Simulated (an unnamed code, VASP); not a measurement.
# Cross-check of AlCo between VASP and the unnamed code, part 2 of 2

Wanted: the spread between two codes on one cell, functional and k mesh. The cell is taken from a series of runs on this material, whose earlier steps may have relaxed, scaled, displaced or heated it; both programs get it as it stands.

VASP 6.6.1 and the unnamed code.

So far: The structure; VASP: zone-centre phonons, LDA.

## Step 3: unnamed code: zone-centre phonons, LDA

Level of this step: the unnamed code beside VASP: Kohn-Sham DFT, plane waves, LDA (unnamed code).

The unnamed code runs on its PAW soft_1 files.

The same cell, functional (in two slightly different forms), mesh and smearing now go to the unnamed code, which takes its cutoff from its data sets.

File input.yaml:

```yaml
crystal:
  lattice:
    - [2.8098034, 0.0, 0.0]
    - [0.0, 2.8098034, 0.0]
    - [0.0, 0.0, 2.7374675271]
  atoms:
    - { symbol: Al, position: [0.0, 0.0, 0.0] }
    - { symbol: Co, position: [0.5, 0.5, 0.5] }
kpoints:
  mp_grid: { grid: [16, 16, 16] }
hamiltonian:
  xc: lda
  pseudopotentials: { kind: paw, paw: { folder: soft_1 }, xc_functional: pbe }
scf:
  occupations: { method: methfessel_paxton, width: 0.2 }
output:
  eigenvalues: true
phonons:
  method: dfpt
```

Command:

```sh
dft run input.yaml --threads 4 --pin off --max-ram 10240MiB --backend cpu --events-out ev --progress --plain --runs-dir out
```

Numbers of over 12 decimals in the logs are rounded to 6 here.

Log:

```text
zone centre: on kpoints.mp_grid the ground state, and the responses unless they are solved on pairs of k-points, stand on 729 of the mesh's 4096 k-points, reduced under 8 symmetry operations, with k and −k counted as one. Each operation leaves every solved displacement unchanged or reverses it
Engine: dft, aarch64-unknown-linux-gnu
Pseudopotentials: kind: paw
Pseudopotential: Al, paw, valence charge 3, recommended cutoff 420 eV (normal), soft_1/Al.paw
Pseudopotential: Co, paw, valence charge 17, recommended cutoff 420 eV (normal), soft_1/Co.paw
Functional definition: SPW92
  exchange = slater_x
  correlation = pw_c
Crystal: 2 atoms, lattice volume = 21.612 Å³
Basis set: ecut = 420 eV, 437 PW (Γ), exchange–correlation on 40×40×40 points (8 copies of the dense FFT grid, shifted against one another)
Bands: 14, of which v1, the nominal top of the filled ones, is band 10 counted from 1 (9 counted from 0)
Symmetry: 16 space group operations
k-points: 729 of 4096 (irreducible under 8 space group operations)
Non-local potential: Al, projectors of the file, l = 0: 2, l = 1: 2, l = 2: 1
Non-local potential: Co, projectors of the file, l = 0: 3, l = 1: 2, l = 2: 3, l = 3: 1
PAW form: soft (Blöchl's): semilocal exchange-correlation on the pseudo side does not see the compensation charge
PAW frozen core: Al, regenerated for the run's functional, and the local potential with it (the file was generated under x = pbe(κ = 0.804, μ = 0.219515), c = pbe(β = 0.066725))
PAW frozen core: Co, regenerated for the run's functional, and the local potential with it (the file was generated under x = pbe(κ = 0.804, μ = 0.219515), c = pbe(β = 0.066725))
PAW one-centre angular grid: Al, 110 points (default); XC on 64 Gauss nodes
PAW one-centre angular grid: Co, 590 points (default); XC on 64 Gauss nodes
Initial density: superposition of atomic densities (chi_scale 0.1, normalization cell, long waves kept (reshape's long-wave potential 0.00 eV rms))
Initial wavefunctions: pseudopotential atomic-orbital guess
Functional: x = slater, c = lda
SCF iter   1: F=—  HF=-5577.239512 eV  |F-HF|=—  |Δ(HF+E_count)|=         —  Δρ=6.87e-2  dr2=9.02e-1  ethr=3.10e-3  ⟨swp⟩=4.1  Hψ=46535  notcnv=0
preconditioner: auto → none  [metal: Δε(μ)=0.014 eV  Ē_g=8.981 eV  σ=0.200 eV  W_gap=0.06  n_scr=6 (ndim 8)  ℏωp=27.7 eV  f_vac=0.000  D(μ)=0.90/eV (n_scr^D=6)  sad-step TF]
SCF iter   2: F=—  HF=-5577.200460 eV  |F-HF|=—  |Δ(HF+E_count)|=   3.91e-2  S|Δr|=    0.00e0  Δρ=7.74e-2  dr2=1.14e0  ethr=3.10e-3  ⟨swp⟩=1.0  Hψ=16041  notcnv=0
SCF iter   3: F=—  HF=-5577.001719 eV  |F-HF|=—  |Δ(HF+E_count)|=   1.99e-1  S|Δr|=    0.00e0  Δρ=1.46e-2  dr2=3.76e-2  ethr=3.10e-3  ⟨swp⟩=2.3  Hψ=14544  notcnv=0
SCF iter   4: F=—  HF=-5576.993646 eV  |F-HF|=—  |Δ(HF+E_count)|=   8.07e-3  S|Δr|=    0.00e0  Δρ=1.08e-3  dr2=1.47e-4  ethr=1.88e-4  ⟨swp⟩=1.1  Hψ=15673  notcnv=0  defer=17
SCF iter   5: F=—  HF=-5576.993636 eV  |F-HF|=—  |Δ(HF+E_count)|=   9.71e-6  S|Δr|=    0.00e0  Δρ=2.19e-4  dr2=6.35e-6  ethr=7.34e-7  ⟨swp⟩=2.0  Hψ=14487  notcnv=0  defer=17
SCF iter   6: F=—  HF=-5576.993633 eV  |F-HF|=—  |Δ(HF+E_count)|=   3.65e-6  S|Δr|=    0.00e0  Δρ=2.20e-5  dr2=5.66e-8  ethr=3.17e-8  ⟨swp⟩=2.7  Hψ=16904  notcnv=0  defer=17
SCF iter   7: F=—  HF=-5576.993632 eV  |F-HF|=—  |Δ(HF+E_count)|=   8.14e-7  S|Δr|=    0.00e0  Δρ=1.78e-6  dr2=5.00e-10  ethr=2.83e-10  ⟨swp⟩=2.4  Hψ=15551  notcnv=0  defer=17
SCF iter   8: F=-5576.993632 eV  HF=-5576.993632 eV  |F-HF|=2.73e-12  |Δ(HF+E_count)|=  1.87e-10  S|Δr|=    0.00e0  Δρ=1.34e-7  dr2=3.00e-12  ethr=1.00e-12  ⟨swp⟩=4.3  Hψ=50716  notcnv=0
SCF 1 converged in 8 iterations: F = -5576.993632 eV  dr2 = 3.00e-12
  greatest PAW one-centre occupation: 1.002 electrons in one spin orbital (limit 2), on the Co atom at site 1 (counted from 0), in its partial waves of l = 1
DFPT response loops at Γ: preconditioner auto → Kerker (q_TF=auto, 2.693 Å⁻¹) (partly filled bands, converged f_vac=0.000); β = 1.00, the filter's whole step (`scf.mixing.beta` (0.50) is not read by the response loops under this deck's `scf.mixing.preconditioner`; to damp them name `kerker` or `kerker_dos`, under which they read `scf.mixing.beta`, and type it under 1.00, their step now; both keys bind the ground state too); Broyden in place of MSR1
SCF converged after 8 iterations
Stability not checked: this state was not tested for a lower state beside it, because cold or Methfessel-Paxton smearing, or corrected tetrahedra, fill the levels in a way that the test cannot read (fill_not_monotonic; see scf.lower_state_search)
Free energy (F): -5576.993632 eV
Harris-Foulkes:  -5576.993632 eV  (|F-HF|=2.73e-12)
Internal energy: -5576.993974 eV  (E = F + TS)
E sigma→0 (E₀):  -5576.993717 eV
Entropy (-TS):   0.000342 eV (0.171 meV/atom)
Fermi energy:    15.342558 eV
Step filling:    the computed levels leave a gap of 0.0000 eV = 0.0 smearing widths at the electron count; against every level under it full and every level over it empty, smearing changes F+E_penalty+E_count by +0.313 meV and its σ→0 estimate by +0.227 meV
--- Per-component energies (eV) ---
  E_band       = -265.794276
  E_kinetic    = 325.174211
  E_local      = -3413.605763  (includes V_loc(G=0)·N_el)
  E_nonlocal   = 453.902012
  E_hartree    = 1545.294433
  E_xc         = -132.640143
  E_vxc        = -152.515484  (∫ρ·V_xc dr)
  E_paw        = -1959.050214  (= ΣΔE_a)
  E_vpaw       = -569.337969  (= ΣTr[D̂ρ^β])
  E_aug_tail   = -0.000029  (compensation charges beyond the density's cutoff)
  E_ewald      = -2396.542450
  E_core_change = 0.473968  (= ΣΔE_core)
  E_smearing   = 0.000342  (= −TS)
  E_closure    = -0.000000  (closes the sum)
  Σ components = -5576.993632   (vs F -5576.993632, Δ=0.00e0)
--- Band table (eV; the first three rows and the last of 729) ---
  k-point 0: bands = [... 6 lower, 12.0519, 14.3871, 14.5049, 14.5049, 21.2971, 21.2971, 22.3008, 24.3222]
  k-point 1: bands = [... 6 lower, 12.0541, 14.3928, 14.4544, 14.4544, 21.4097, 21.4115, 21.4115, 24.3092]
  k-point 2: bands = [... 6 lower, 12.0978, 14.3166, 14.3166, 14.4088, 19.9423, 21.7417, 21.7417, 24.2705]
  k-point 728: bands = [... 6 lower, 11.1050, 15.0514, 15.1601, 17.7069, 17.7069, 17.8153, 20.0136, 20.9314]
--- Phonons (Γ-DFPT): 4 representative perturbations + reference, on 729 of 4096 k-points (Σ response iterations 12) ---
  k mesh reduced under 8 symmetry operations, with k and −k counted as one. Each operation leaves every solved displacement unchanged or reverses it
  ASR residual: 2.203e-5 → 0.000e0 eV/Å²; symmetrization residual: 1.099e-6 eV/Å²
  ASR residual per site (eV/Å²): 2.20e-5 1.98e-5
  Γ frequencies (cm⁻¹): 0.00 0.00 0.00 350.11 351.13 351.13
  non-analytic LO–TO correction: not included (Born effective charges unavailable; polar crystals: no LO–TO splitting at Γ)
```

Wall time 18 s (4 threads of Arm Neoverse V2, shared host); peak memory 0.91 GiB.

## Step 4: Comparison

Known differences besides the potentials themselves: the data sets hold 20 valence electrons in the unnamed code (on its PAW soft_1 files) and 12 in VASP; the cutoff is 420 eV in the unnamed code and 600 eV in VASP; VASP's log shows a relativistic correction to its local exchange, the unnamed code's none. Total energies have different zeros and are not compared.

Both answers:

| quantity | unnamed code | VASP | difference |
| --- | --- | --- | --- |
| optical mode 1 (cm⁻¹) | 350.1 | 351.8 | -0.49 % |
| optical mode 2 to 3 (cm⁻¹) | 351.1 | 353.0 | -0.54 % |

Modes are paired by rising frequency, not by their patterns, so a pair may set unlike modes beside each other; they are those without the splitting of longitudinal modes.

## Step 5: Outcome

| Quantity | Value |
| --- | --- |
| r.m.s. difference of the optical zone-centre modes, each program's sorted by frequency (zone-centre phonons, LDA) | 1.8 cm⁻¹ |
| difference in optical mode 2 to 3 (zone-centre phonons, LDA) | -0.5 % |

In words: The r.m.s. difference of the optical zone-centre modes, each program's sorted by frequency is 1.8 cm⁻¹ (zone-centre phonons, LDA). The data sets hold unlike numbers of valence electrons (20 in the unnamed code and 12 in VASP), so part of the differences may come from the potentials. Among the rows given in per cent, the largest difference of the zone-centre phonons, LDA pair is in optical mode 2 to 3, -0.5 %. How closely two codes agree says nothing of how well the functional describes the real material.

[Lines on the potential files, build, host, timing and source positions are cut from VASP's logs without a mark.]

[Logs are printed without paths, hosts, clocks, repeated set-up lines and the standing remarks that a program may print on its own settings, such as how far it seeks lower states.]

[Hosts, paths, dates, database ids (printed as entryN), source tags and the programs' standing remarks are cut or masked in the printed files.]

[VASP runs that did not converge can be left out without a line of their own.]
